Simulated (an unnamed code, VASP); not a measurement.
# SmS in two plane-wave programs, part 2 of 3

Wanted: the spread between two codes on one cell, functional and k mesh. The cell is taken from a series of VASP runs on this material, whose earlier steps may have relaxed, scaled or displaced it; both programs get it as it stands.

VASP 6.6.1 and the unnamed code.

So far: Starting point; VASP: relaxation of cell and atoms, r2SCAN with rVV10, DFT+U.

In doubt: a part-filled 4f shell, where there is one, can sit in one of many states, so energies may not be the lowest and differences between runs may mislead; derivatives with an open 4f shell can jump between states, which bears on forces and vibrations.

## (2) VASP: relaxation of cell and atoms, r2SCAN with rVV10, DFT+U (continued)

Level of this step: r2SCAN with rVV10, DFT+U (Sm f 6 eV), spin-polarised from a ferromagnetic start (one magnetic atom a cell); plane waves and PAW (Sm, S) (VASP).

From OUTCAR (step 2):

```text
ion  position               nearest neighbor table
   1  0.500  0.500  0.500-   2 2.90   2 2.90   2 2.90   2 2.90   2 2.90   2 2.90
   2  0.000  0.000  0.000-   1 2.90   1 2.90   1 2.90   1 2.90   1 2.90   1 2.90

  LATTYP: Found a face centered cubic cell.
 ALAT       =     5.8041838882

 Subroutine GETGRP returns: Found 48 space group operations
 (whereof 48 operations were pure point group operations)

The static configuration has the point symmetry O_h .

 Found     47 irreducible k-points:

   k-points           NKPTS =     47   k-points in BZ     NKDIM =     47   number of bands    NBANDS=     21

   dimension x,y,z NGX =    28 NGY =   28 NGZ =   28
   dimension x,y,z NGXF=    56 NGYF=   56 NGZF=   56

   ENCUT  =  450.0 eV  33.07 Ry    5.75 a.u.   7.10  7.10  7.10*2*pi/ulx,y,z

   NELECT =      22.0000    total number of electrons

 k-points in reciprocal lattice and weights: Automatic mesh
   0.00000000  0.00000000  0.00000000       0.001
   0.10000000  0.00000000  0.00000000       0.008
   0.20000000  0.00000000  0.00000000       0.008
   0.30000000  0.00000000  0.00000000       0.008
   0.40000000  0.00000000  0.00000000       0.008
   0.50000000  0.00000000  0.00000000       0.004
   0.10000000  0.10000000  0.00000000       0.006
   0.20000000  0.10000000  0.00000000       0.024
   0.30000000  0.10000000  0.00000000       0.024
[...]
-0.30000000  0.40000000  0.20000000       0.024
  -0.30000000  0.50000000  0.20000000       0.012

atom =   1  type =  1  l = 3

 onsite density matrix

spin component  1

  0.8150 -0.0000  0.2158 -0.0000 -0.0000 -0.0000 -0.0000
 -0.0000  0.9835 -0.0000  0.0000 -0.0000 -0.0000  0.0000
  0.2158 -0.0000  0.7035 -0.0000  0.0000 -0.0000  0.0000
 -0.0000  0.0000 -0.0000  0.9821  0.0000 -0.0000 -0.0000
 -0.0000 -0.0000  0.0000  0.0000  0.7035  0.0000 -0.2158
 -0.0000 -0.0000 -0.0000 -0.0000  0.0000  0.5363  0.0000
 -0.0000  0.0000  0.0000 -0.0000 -0.2158  0.0000  0.8150

spin component  2

  0.0025 -0.0000  0.0013 -0.0000 -0.0000 -0.0000 -0.0000
 -0.0000  0.0001 -0.0000  0.0000  0.0000  0.0000  0.0000
  0.0013 -0.0000  0.0019  0.0000 -0.0000  0.0000  0.0000
 -0.0000  0.0000  0.0000  0.0035  0.0000 -0.0000 -0.0000
 -0.0000  0.0000 -0.0000  0.0000  0.0019 -0.0000 -0.0013
 -0.0000  0.0000  0.0000 -0.0000 -0.0000  0.0009 -0.0000
 -0.0000  0.0000  0.0000 -0.0000 -0.0013 -0.0000  0.0025

 occupancies and eigenvectors

  o =  0.0001  v =  0.0000  0.0000  0.0000  0.0000  0.0000  0.0000  0.0000 -0.0000  1.0000  0.0000  0.0000  0.0000  0.0000  0.0000      0.0000  0.0000  0.0000  0.0000  0.0000  0.0000  0.0000  0.0000  0.0000  0.0000  0.0000  0.0000  0.0000  0.0000
  o =  0.0009  v =  0.0000  0.0000  0.0000  0.0000  0.0000  0.0000  0.0000 -0.0443  0.0000  0.0572 -0.0000 -0.7885 -0.0033 -0.6108      0.0000  0.0000  0.0000  0.0000  0.0000  0.0000  0.0000  0.0000  0.0000  0.0000  0.0000  0.0000  0.0000  0.0000
  o =  0.0009  v =  0.0000  0.0000  0.0000  0.0000  0.0000  0.0000  0.0000 -0.6108 -0.0000  0.7885 -0.0000  0.0572 -0.0022  0.0443      0.0000  0.0000  0.0000  0.0000  0.0000  0.0000  0.0000  0.0000  0.0000  0.0000  0.0000  0.0000  0.0000  0.0000
[...]
o =  0.0035  v =  0.0000  0.0000  0.0000  0.0000  0.0000  0.0000  0.0000 -0.7851  0.0000 -0.6081 -0.0011  0.0721  0.0000 -0.0930      0.0000  0.0000  0.0000  0.0000  0.0000  0.0000  0.0000  0.0000  0.0000  0.0000  0.0000  0.0000  0.0000  0.0000
  o =  0.0035  v =  0.0000  0.0000  0.0000  0.0000  0.0000  0.0000  0.0000 -0.0006  0.0000 -0.0005  1.0000  0.0018 -0.0000 -0.0024      0.0000  0.0000  0.0000  0.0000  0.0000  0.0000  0.0000  0.0000  0.0000  0.0000  0.0000  0.0000  0.0000  0.0000
  o =  0.5363  v =  0.0000  0.0000 -0.0000  0.0000  0.1726  0.9759  0.1337  0.0000  0.0000  0.0000  0.0000  0.0000  0.0000  0.0000      0.0000  0.0000  0.0000  0.0000  0.0000  0.0000  0.0000  0.0000  0.0000  0.0000  0.0000  0.0000  0.0000  0.0000
  o =  0.5363  v =  0.0000  0.0000  0.0000  0.0000  0.7715 -0.2183  0.5976  0.0000  0.0000  0.0000  0.0000  0.0000  0.0000  0.0000      0.0000  0.0000  0.0000  0.0000  0.0000  0.0000  0.0000  0.0000  0.0000  0.0000  0.0000  0.0000  0.0000  0.0000
  o =  0.5363  v =  0.6124  0.0000 -0.7906  0.0000  0.0000  0.0000  0.0000  0.0000  0.0000  0.0000  0.0000  0.0000  0.0000  0.0000      0.0000  0.0000  0.0000  0.0000  0.0000  0.0000  0.0000  0.0000  0.0000  0.0000  0.0000  0.0000  0.0000  0.0000
  o =  0.9821  v =  0.0000 -0.0000 -0.0000 -0.9925 -0.0749 -0.0000  0.0967  0.0000  0.0000  0.0000  0.0000  0.0000  0.0000  0.0000      0.0000  0.0000  0.0000  0.0000  0.0000  0.0000  0.0000  0.0000  0.0000  0.0000  0.0000  0.0000  0.0000  0.0000
  o =  0.9821  v = -0.7906  0.0000 -0.6124  0.0000  0.0000  0.0000  0.0000  0.0000  0.0000  0.0000  0.0000  0.0000  0.0000  0.0000      0.0000  0.0000  0.0000  0.0000  0.0000  0.0000  0.0000  0.0000  0.0000  0.0000  0.0000  0.0000  0.0000  0.0000
  o =  0.9821  v =  0.0000 -0.0000  0.0000 -0.1223  0.6078  0.0000 -0.7846  0.0000  0.0000  0.0000  0.0000  0.0000  0.0000  0.0000      0.0000  0.0000  0.0000  0.0000  0.0000  0.0000  0.0000  0.0000  0.0000  0.0000  0.0000  0.0000  0.0000  0.0000
  o =  0.9835  v =  0.0000 -1.0000  0.0000  0.0000 -0.0000  0.0000  0.0000  0.0000  0.0000  0.0000  0.0000  0.0000  0.0000  0.0000      0.0000  0.0000  0.0000  0.0000  0.0000  0.0000  0.0000  0.0000  0.0000  0.0000  0.0000  0.0000  0.0000  0.0000

 average (electrostatic) potential at core
       1 -45.4450       2 -90.0474

 E-fermi :   5.1705

 spin component 1
 k-point     1 :       0.0000    0.0000    0.0000
  band No.  band energies     occupation
    ...
      8       0.7871      1.00000
      9       0.9758      1.00000
     10       2.8827      1.00000
     11       2.8827      1.00000
     12       2.8828      1.00000
     13       5.2506      0.01180
     14       5.2510      0.01140
     15       5.2511      0.01139
     16       5.9096      0.00000
     17       5.9096      0.00000
    ...

 k-point     2 :       0.1000    0.0000    0.0000
  band No.  band energies     occupation
    ...
      8       0.7737      1.00000
      9       0.9809      1.00000
     10       2.5133      1.00000
     11       2.6396      1.00000
     12       2.6396      1.00000
     13       5.2048      0.16635
     14       5.2051      0.16425
     15       5.2516      0.01092
     16       6.0153      0.00000
     17       6.1454      0.00000
    ...

 k-point     3 :       0.2000    0.0000    0.0000
  band No.  band energies     occupation
    ...
     10       1.9472      1.00000
     11       2.1638      1.00000
     12       2.1638      1.00000
     13       5.1385      0.81766
     14       5.1388      0.81552
     15       5.2534      0.00952
     16       6.2403      0.00000
     17       6.7206      0.00000
     18       6.7207      0.00000
     19       8.3660      0.00000
    ...

 k-point     4 :       0.3000    0.0000    0.0000
  band No.  band energies     occupation
    ...
     10       1.6291      1.00000
     11       1.7583      1.00000
     12       1.7583      1.00000
     13       5.0954      0.98328
     14       5.0956      0.98294
     15       5.2555      0.00814
     16       6.6830      0.00000
     17       7.5236      0.00000
     18       7.5236      0.00000
     19       9.3967      0.00000
    ...

 k-point     5 :       0.4000    0.0000    0.0000
  band No.  band energies     occupation
    ...
     10       1.4975      1.00000
     11       1.5281      1.00000
     12       1.5281      1.00000
     13       5.0737      0.99692
     14       5.0740      0.99685
     15       5.2571      0.00719
     16       7.4111      0.00000
     17       8.4069      0.00000
     18       8.4070      0.00000
     19       9.3521      0.00000
    ...

 k-point     6 :       0.5000    0.0000    0.0000
  band No.  band energies     occupation
    ...
     10       1.4590      1.00000
     11       1.4590      1.00000
     12       1.4614      1.00000
     13       5.0671      0.99829
     14       5.0673      0.99824
     15       5.2576      0.00692
     16       8.2553      0.00000
     17       8.5479      0.00000
     18       8.8836      0.00000
     19       8.8836      0.00000
    ...

  Total       -0.0005740     -0.0005740     -0.0005740      0.0000000      0.0000000      0.0000000
  in kB       -0.0187919     -0.0187919     -0.0187919      0.0000000      0.0000000      0.0000000
  external PRESSURE =      -0.0187919 kB  Pullay stress =       0.0000000 kB

  energy-cutoff  :      450.00
  volume of cell :       48.94
      direct lattice vectors                 reciprocal lattice vectors
     0.000000000  2.903131401  2.903131401    -0.172227823  0.172227823  0.172227823
     2.903131401  0.000000000  2.903131401     0.172227823 -0.172227823  0.172227823
     2.903131401  2.903131401 -0.000000000     0.172227823  0.172227823 -0.172227823

 POSITION                                       TOTAL-FORCE (eV/Angst)
 -----------------------------------------------------------------------------------
      2.90313      2.90313      2.90313         0.000000      0.000000     -0.000000
      0.00000      0.00000      0.00000        -0.000000     -0.000000      0.000000
 -----------------------------------------------------------------------------------
    total drift:                                0.000000      0.000000      0.000000

  FREE ENERGIE OF THE ION-ELECTRON SYSTEM (eV)
  ---------------------------------------------------
  free  energy   TOTEN  =       -46.3474023958 eV

  energy  without entropy=      -46.3418291812  energy(sigma->0) =      -46.34461579

 reached required accuracy - stopping structural energy minimisation

 total charge
# of ion       s       p       d       f       tot
--------------------------------------------------
    1        2.037   5.725   0.377   5.545  13.684
    2        1.307   2.479   0.000   0.000   3.786
--------------------------------------------------
tot          3.343   8.205   0.377   5.545  17.470

 magnetization (x)
# of ion       s       p       d       f       tot
--------------------------------------------------
    1       -0.032  -0.161   0.096   5.519   5.422
    2       -0.010  -0.074   0.000   0.000  -0.084
--------------------------------------------------
tot         -0.042  -0.236   0.096   5.519   5.338

[... 6 further parts left out ...]
```

The cell holds one magnetic atom, so no antiferromagnetic order fits into it. DFT+U on an f shell has many metastable occupations, and no search among them was made. The PAW data sets were made with PBE, which is usual practice but a small mismatch for other functionals. The run keeps the 48 symmetry operations of its start, so it cannot find a distortion of lower symmetry.

What the underlying runs cost (cell relaxation, r2SCAN+U+rVV10, spin-polarised, SmS, 2 atoms, k-mesh 10×10×10), on shared hosts:

| program | cutoff | hardware | wall time |
| --- | --- | --- | --- |
| VASP | 450 eV | 4 MPI ranks of Intel Xeon 6975P-C (Granite Rapids) | not given |
| unnamed code | 500 eV | 4 threads of Arm Neoverse N1 | 9.8 min |

(Part 2 of 3 ends here.)

[Lines on the potential files, build, host, timing and source positions are cut from VASP's logs without a mark.]

[Logs are printed without paths, hosts, clocks, repeated set-up lines and the standing remarks that a program may print on its own settings, such as how far it seeks lower states.]

[Hosts, paths, dates, database ids (printed as entryN), source tags and the programs' standing remarks are cut or masked in the printed files.]
